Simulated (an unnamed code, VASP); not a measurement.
# Cross-check of AgI between VASP and the unnamed code, part 2 of 2

Wanted: the spread between two codes on one cell, functional and k mesh.

VASP 6.6.1 and the unnamed code.

So far. Step 2 (VASP: band structure, HSE06): The k-mesh is coarse for exact exchange; levels may shift by about 0.1 eV on a finer one. Spin-orbit coupling is off here; with elements this heavy it splits and shifts levels by tenths of an eV or more.

The database entry behind the starting cell differs from later determinations by our own check (about 0.3 % short), so it need not match the best structure at ambient conditions.

## Step 3: unnamed code: band structure, HSE06

Level of this step: the unnamed code beside VASP: Kohn-Sham DFT, plane waves, HSE06 (unnamed code).

The unnamed code runs on its default PAW (the set named soft_2) files.

The same cell, functional, mesh and smearing now go to the unnamed code, which takes its cutoff from its data sets.

Input file input.yaml:

```yaml
crystal:
  lattice:
    - [0.0, 3.2365, 3.2365]
    - [3.2365, 0.0, 3.2365]
    - [3.2365, 3.2365, 0.0]
  atoms:
    - { symbol: Ag, position: [0.0, 0.0, 0.0] }
    - { symbol: I, position: [0.25, 0.25, 0.25] }
hamiltonian:
  xc: { exchange: pbe, correlation: pbe, exx: { coeff: 0.25, omega: 0.2 } }
  pseudopotentials: { kind: paw }
kpoints:
  mp_grid: { grid: [4, 4, 4] }
  band_path:
    path:
      - [0.0, 0.0, 0.0]
      - [0.5, 0.0, 0.5]
      - [0.5, 0.2, 0.7]
      - [0.4, 0.35, 0.75]
      - [0.15, 0.15, 0.3]
      - [0.2, 0.2, 0.2]
      - [0.55, 0.4, 0.55]
      - [0.6, 0.25, 0.65]
      - [0.5, 0.25, 0.75]
      - [0.5, 0.5, 0.5]
      - [0.375, 0.375, 0.75]
      - [0.5, 0.0, 0.5]
    npoints: 1
scf:
  occupations: { method: gaussian, width: 0.02 }
  n_extra_bands: 7
output:
  forces: true
  stress: true
  eigenvalues: true
  write_density: true
  write_potential: true
  elf: true
  volumetric_format: npy
```

Command:

```sh
dft run input.yaml --threads 4 --pin off --max-ram 9216MiB --backend cpu --events-out ev --progress --plain --runs-dir out
```

Numbers of over 12 decimals in the logs are rounded to 6 here.

The log of the run:

```text
Warning: output.stress: scf.convergence.dr2_threshold = 1e-7 eV (the SCF's general default) is looser than the 2e-10 eV advised for a printed stress (1e-10 eV for each atom of the cell: 2). What an SCF threshold leaves in a stress goes as its square root, and in the free energy as the threshold itself, and one threshold admits the most on a small cell: [figures from the program's tests cut] Set scf.convergence.dr2_threshold to 2e-10 eV or tighter. The threshold is an SCF's pass mark: one that does not reach it within its budget of iterations ends unconverged, or closes short of it on a stop that the run arms, and scf.convergence.dr2_threshold's page says what that costs each kind of run
Warning: output.stress: scf.exx.energy_threshold = 1e-6 eV is looser than the 2e-8 eV advised for a stress under a hybrid functional (1e-8 eV for each atom of the cell: 2). Every SCF of the exchange loop can meet its threshold on dr2 while the loop round them stops early: no threshold on dr2 bounds what that leaves in the stress. Set scf.exx.energy_threshold to 2e-8 eV or tighter. The threshold is the loop's pass mark: a loop that does not reach it within its budget of cycles ends unconverged, and scf.exx.energy_threshold's page has the law
scf.n_extra_bands = 7 over 18 filled bands (N_el = 36.0): the run solves 25 bands
Engine: dft, aarch64-unknown-linux-gnu
Pseudopotentials: kind: paw
Pseudopotential: Ag, paw, valence charge 19, recommended cutoff 420 eV (normal), Ag.paw
Pseudopotential: I, paw, valence charge 17, recommended cutoff 420 eV (normal), I.paw
Functional definition: unnamed
  parameter a_1 = 0.25
  parameter omega_1 = 0.2/angstrom
  exchange = pbe_x + (-a_1)*pbe_x_sr(omega_1) + a_1*exact_x_sr(omega_1)
  correlation = pbe_c
Crystal: 2 atoms, lattice volume = 67.804 Å³
Basis set: ecut = 420 eV, 1363 PW (Γ), exchange–correlation on 64×64×64 points (8 copies of the dense FFT grid, shifted against one another)
Bands: 25, of which v1, the nominal top of the filled ones, is band 18 counted from 1 (17 counted from 0)
Symmetry: 24 space group operations
Space group: F-43m (ITA 216), of the structure as read, at distance tolerance 4.1e-5 Å
k-points: 8 of 64 (time reversal used)
Non-local potential: Ag, projectors of the file, l = 0: 3, l = 1: 2, l = 2: 2, l = 3: 1
Non-local potential: I, projectors of the file, l = 0: 2, l = 1: 2, l = 2: 2, l = 3: 2
PAW form: soft (Blöchl's): semilocal exchange-correlation on the pseudo side does not see the compensation charge
PAW frozen core: Ag, regenerated for the run's functional, and the local potential with it (the file was generated under x = pbe(κ = 0.804, μ = 0.219515), c = pbe(β = 0.066725))
PAW frozen core: I, regenerated for the run's functional, and the local potential with it (the file was generated under x = pbe(κ = 0.804, μ = 0.219515), c = pbe(β = 0.066725))
PAW one-centre angular grid: Ag, 590 points (default); XC on 96 Gauss nodes
PAW one-centre angular grid: I, 590 points (default); XC on 96 Gauss nodes
Initial density: superposition of atomic densities (neutral atoms: chi_scale 0, normalization atom), corrected by the library's trained network
Initial wavefunctions: pseudopotential atomic-orbital guess
Functional: x = pbe(κ = 0.804, μ = 0.219515), c = pbe(β = 0.066725), warm-up for x = pbe(κ = 0.804, μ = 0.219515) + 0.25 (exact − pbe) at short range (hse, ω = 0.2 Å⁻¹), c = pbe(β = 0.066725)
SCF iter   1: F=—  HF=-15103.954751 eV  |F-HF|=—  |Δ(HF+E_count)|=         —  Δρ=1.08e-3  dr2=7.31e-4  ethr=1.77e-3  ⟨swp⟩=11.6  Hψ=962  notcnv=0
preconditioner: auto → none  [insulator: Δε(μ)=1.328 eV  Ē_g=11.714 eV  σ=0.020 eV  W_gap=1.00  n_scr=14 (ndim 8)  ℏωp=19.1 eV  f_vac=0.216  D(μ)=0.00/eV (n_scr^D=0)]
iter 2 solved again at ethr=1.58e-7 eV; its pass at ethr=2.03e-6 eV (dr2=5.70e-5 eV) is discarded
SCF iter   2: F=-15103.955032 eV  HF=-15103.954973 eV  |F-HF|=5.86e-5  |Δ(HF+E_count)|=   2.23e-4  Δρ=3.09e-4  dr2=5.79e-5  ethr=1.58e-7  ⟨swp⟩=2.2  Hψ=966  notcnv=0  defer=3
SCF 1 stopped early in 2 iterations: F = -15103.955032 eV  dr2 = 5.79e-5
  greatest PAW one-centre occupation: 1.000 electrons in one spin orbital (limit 2), on the Ag atom at site 0 (counted from 0), in its partial waves of l = 0
Initial density: handed on by an earlier stage of this run
Initial wavefunctions: those handed on with the density
Functional: x = pbe(κ = 0.804, μ = 0.219515) + 0.25 (exact − pbe) at short range (hse, ω = 0.2 Å⁻¹), c = pbe(β = 0.066725)
Exchange kernel: α = 0.2500, screened, ω = 0.2000 Å⁻¹, Wigner–Seitz truncation, v(0) = 1120.6209 eV·Å³, q-mesh 4×4×4, nearest image of the exchange supercell L = 18.31 Å, pair-density grid 18×18×18, without the augmentation charges, whose exchange is taken in its separable form by FFT convolution over the k-point mesh (sized by the pseudopotential files, 25×25×25 at the most), smooth part of the exact exchange by density-matrix convolution
Frozen-core exchange: fock
SCF iter   1: F=—  HF=-15112.135010 eV  |F-HF|=—  |Δ(HF+E_count)|=         —  Δρ=7.62e-3  dr2=4.58e-2  ethr=1.61e-6  ⟨swp⟩=7.6  Hψ=901  notcnv=0
preconditioner: auto → none  [insulator: Δε(μ)=2.522 eV  Ē_g=13.578 eV  σ=0.020 eV  W_gap=1.00  n_scr=14 (ndim 8)  ℏωp=19.1 eV  f_vac=0.216  D(μ)=0.00/eV (n_scr^D=0)]
SCF iter   2: F=—  HF=-15112.124243 eV  |F-HF|=—  |Δ(HF+E_count)|=   1.08e-2  Δρ=3.53e-3  dr2=6.52e-3  ethr=1.61e-6  ⟨swp⟩=4.2  Hψ=634  notcnv=0
SCF iter   3: F=—  HF=-15112.129598 eV  |F-HF|=—  |Δ(HF+E_count)|=   5.36e-3  Δρ=1.51e-3  dr2=1.24e-3  ethr=1.61e-6  ⟨swp⟩=4.5  Hψ=612  notcnv=0
SCF iter   4: F=—  HF=-15112.129418 eV  |F-HF|=—  |Δ(HF+E_count)|=   1.80e-4  Δρ=6.99e-4  dr2=2.16e-4  ethr=1.61e-6  ⟨swp⟩=2.8  Hψ=361  notcnv=0
SCF iter   5: F=—  HF=-15112.129790 eV  |F-HF|=—  |Δ(HF+E_count)|=   3.72e-4  Δρ=3.88e-4  dr2=8.91e-5  ethr=4.96e-7  ⟨swp⟩=3.6  Hψ=446  notcnv=0  defer=1
SCF iter   6: F=-15112.129764 eV  HF=-15112.129764 eV  |F-HF|=2.29e-7  |Δ(HF+E_count)|=   2.58e-5  Δρ=3.15e-5  dr2=3.34e-6  ethr=2.39e-7  ⟨swp⟩=3.0  Hψ=410  notcnv=0
SCF 2 stopped early in 6 iterations: F = -15112.129764 eV  dr2 = 3.34e-6
  greatest PAW one-centre occupation: 1.001 electrons in one spin orbital (limit 2), on the Ag atom at site 0 (counted from 0), in its partial waves of l = 0
hybrid outer 1: dexx = +8.397e-3 eV, tail = 2.80e-5 eV
Exchange kernel: α = 0.2500, screened, ω = 0.2000 Å⁻¹, Wigner–Seitz truncation, v(0) = 1120.6209 eV·Å³, q-mesh 4×4×4, nearest image of the exchange supercell L = 18.31 Å, pair-density grid 18×18×18, without the augmentation charges, whose exchange is taken in its separable form by FFT convolution over the k-point mesh (sized by the pseudopotential files, 25×25×25 at the most), smooth part of the exact exchange by density-matrix convolution
Frozen-core exchange: fock
SCF iter   1: F=—  HF=-15112.129791 eV  |F-HF|=—  |Δ(HF+E_count)|=         —  Δρ=4.33e-5  dr2=9.31e-7  ethr=3.89e-7  ⟨swp⟩=5.9  Hψ=520  notcnv=0
preconditioner: auto → none  [insulator: Δε(μ)=2.518 eV  Ē_g=13.454 eV  σ=0.020 eV  W_gap=1.00  n_scr=14 (ndim 8)  ℏωp=19.1 eV  f_vac=0.223  D(μ)=0.00/eV (n_scr^D=0)]
SCF iter   2: F=—  HF=-15112.129791 eV  |F-HF|=—  |Δ(HF+E_count)|=   1.31e-7  Δρ=1.49e-5  dr2=8.75e-8  ethr=2.05e-9  ⟨swp⟩=3.5  Hψ=452  notcnv=0
SCF iter   3: F=-15112.129791 eV  HF=-15112.129791 eV  |F-HF|=1.22e-9  |Δ(HF+E_count)|=   1.44e-7  Δρ=2.82e-6  dr2=2.80e-9  ethr=1.98e-10  ⟨swp⟩=3.9  Hψ=447  notcnv=0  defer=5
SCF 3 converged in 3 iterations: F = -15112.129791 eV  dr2 = 2.80e-9
  Residual-converged pass: ⟨swp⟩=3.1  Hψ=431  notcnv=0  max |occ|·‖R‖ = 2.2e-6 eV (tolerance 2.4e-6 eV)  dr2=2.81e-9  dr2_onsite=6.76e-10  max |Δocc| = 0.0e0
hybrid outer 2: dexx = +3.018e-7 eV, tail = 2.37e-8 eV, Δε = 3.18e-3 eV (about 1.11e-4 eV left of the loop's levels)
NSCF: frozen V_eff on 12 k-points
hybrid SCF converged: 2 outer / 9 inner (+2 warm-up), last move |dexx| = 3.02e-7 eV, tail = 2.37e-8 eV
Stability not checked: this state was not tested for a lower state beside it, because the functional holds exact exchange (a hybrid, or Hartree-Fock), whose exchange loop this test does not read (fock_operator; see scf.lower_state_search)
Free energy (F): -15112.129791 eV
Frozen-core exchange: fock
Harris-Foulkes:  -15112.129791 eV  (|F-HF|=1.22e-9)
Internal energy: -15112.129791 eV  (E = F + TS)
E sigma→0 (E₀):  -15112.129791 eV
Fermi energy:    7.472266 eV
--- Per-component energies (eV) ---
  E_band       = -861.213550
  E_kinetic    = 718.539496
  E_local      = -5495.501772  (includes V_loc(G=0)·N_el)
  E_nonlocal   = -6.764459
  E_hartree    = 2605.715992
  E_xc         = -249.477245
  E_vxc        = -287.317819  (∫ρ·V_xc dr)
  E_exx        = -131.058848  (= α·E_x^exact, valence–valence)
  E_paw        = -8661.638239  (= ΣΔE_a)
  E_vpaw       = -739.481966  (= ΣTr[D̂ρ^β])
  E_aug_tail   = 0.000286  (compensation charges beyond the density's cutoff)
  E_ewald      = -3891.008651
  E_core_change = -0.936351  (= ΣΔE_core)
  E_smearing   = -0.000000  (= −TS)
  E_closure    = 0.000000  (closes the sum)
  Σ components = -15112.129791   (vs F -15112.129791, Δ=0.00e0)
--- Forces (eV/Å), atoms counted from 1 ---
  atom   1  Ag     0.00000000     0.00000000    -0.00000000
  atom   2  I     -0.00000000     0.00000000     0.00000000
  max |Σ_I F_I| component: 2.39e-18 eV/Å
--- Stress (GPa, compression-positive) ---
        2.178943      -0.000000      -0.000000
       -0.000000       2.178943       0.000000
       -0.000000       0.000000       2.178943
  P = ⅓ Tr σ = 2.1789 GPa (21.789 kbar)
--- Band table (eV; the first three rows and the last of 8) ---
  k-point 0: bands = [... 14 lower, 2.4060, 6.2132, 6.2132, 6.2132, 8.7311, 13.1546, 13.1546, 13.1546, ... 3 higher]
  k-point 1: bands = [... 14 lower, 2.4024, 4.2996, 5.8117, 5.8117, 10.0208, 13.0954, 13.6393, 13.6393, ... 3 higher]
  k-point 2: bands = [... 14 lower, 2.4333, 2.5618, 5.4258, 5.4258, 10.1648, 13.6237, 13.6237, 14.6299, ... 3 higher]
  k-point 7: bands = [... 14 lower, 2.7402, 2.8500, 3.9152, 4.3283, 12.3702, 12.4570, 13.8666, 14.3699, ... 3 higher]
```

Run time: 24 s. Hardware: 4 threads of Arm Neoverse V1, shared host; peak memory 0.9 GiB; 88 s of CPU time.

## Step 4: Differences

Known differences besides the potentials themselves: exact exchange at q = 0 is treated differently, which shows on coarse meshes; VASP keeps PBE cores, the unnamed code makes them for the functional; the data sets hold 36 valence electrons in the unnamed code (default PAW (the set named soft_2) files) and 18 in VASP; the cutoff is 420 eV in the unnamed code and 400 eV in VASP; VASP takes a coarser grid for exact exchange (PRECFOCK = Fast). Total energies have different zeros and are not compared.

Both answers:

| quantity | unnamed code | VASP | difference |
| --- | --- | --- | --- |
| gap over the path points (eV) | 2.518 | 2.492 | +0.026 |

Levels at points of the path, from each program's valence-band top (eV; 4 filled, then empty):

| k (reciprocal lattice) | unnamed code | VASP |
| --- | --- | --- |
| 0.000 0.000 0.000 | -3.81 0.00 0.00 0.00 2.52 6.94 6.94 | -3.78 0.00 0.00 0.00 2.49 6.92 6.92 |
| 0.500 0.000 0.500 | -3.66 -3.02 -1.96 -1.96 4.58 5.02 9.85 | -3.64 -3.01 -1.96 -1.96 4.57 5.01 9.86 |
| 0.500 0.200 0.700 | -3.49 -3.34 -2.26 -1.89 5.93 5.99 8.07 | -3.47 -3.33 -2.26 -1.89 5.92 5.99 8.05 |
| 0.400 0.350 0.750 | -3.57 -3.44 -2.27 -1.60 5.13 6.22 8.74 | -3.55 -3.42 -2.26 -1.60 5.12 6.21 8.73 |
| 0.150 0.150 0.300 | -3.79 -1.64 -0.86 -0.27 4.09 6.50 7.43 | -3.77 -1.64 -0.86 -0.27 4.07 6.49 7.41 |
| 0.200 0.200 0.200 | -3.81 -1.42 -0.28 -0.28 3.59 6.70 7.33 | -3.79 -1.42 -0.28 -0.28 3.57 6.69 7.31 |
| 0.550 0.400 0.550 | -3.77 -3.59 -1.34 -0.98 4.62 6.76 7.86 | -3.75 -3.57 -1.34 -0.98 4.61 6.75 7.84 |
| 0.600 0.250 0.650 | -3.57 -3.44 -2.27 -1.60 5.13 6.22 8.74 | -3.55 -3.42 -2.26 -1.60 5.12 6.21 8.73 |
| 0.500 0.250 0.750 | -3.47 -3.36 -2.30 -1.89 6.16 6.24 7.65 | -3.45 -3.35 -2.30 -1.88 6.15 6.24 7.64 |
| 0.500 0.500 0.500 | -3.78 -3.65 -0.79 -0.79 3.95 7.41 7.41 | -3.76 -3.63 -0.79 -0.79 3.94 7.39 7.39 |

Among the levels compared at these points, filled levels agree within 23 meV and empty ones within 26 meV.

## Step 5: Results

| Property | Result |
| --- | --- |
| difference in gap over the path points (band structure, HSE06) | 0.026 eV |

**Reading.** The difference in gap over the path points is 0.026 eV (band structure, HSE06), within the 0.08 eV picked in this series as the mark of a large difference. Such differences can come from data sets, numerical settings and the points named under the comparisons, not from the functional's error against experiment.

[Lines on the potential files, build, host, timing and source positions are cut from VASP's logs without a mark.]

[Logs are printed without paths, hosts, clocks, repeated set-up lines and the standing remarks that a program may print on its own settings, such as how far it seeks lower states.]

[Hosts, paths, dates, database ids (printed as entryN), source tags and the programs' standing remarks are cut or masked in the printed files.]
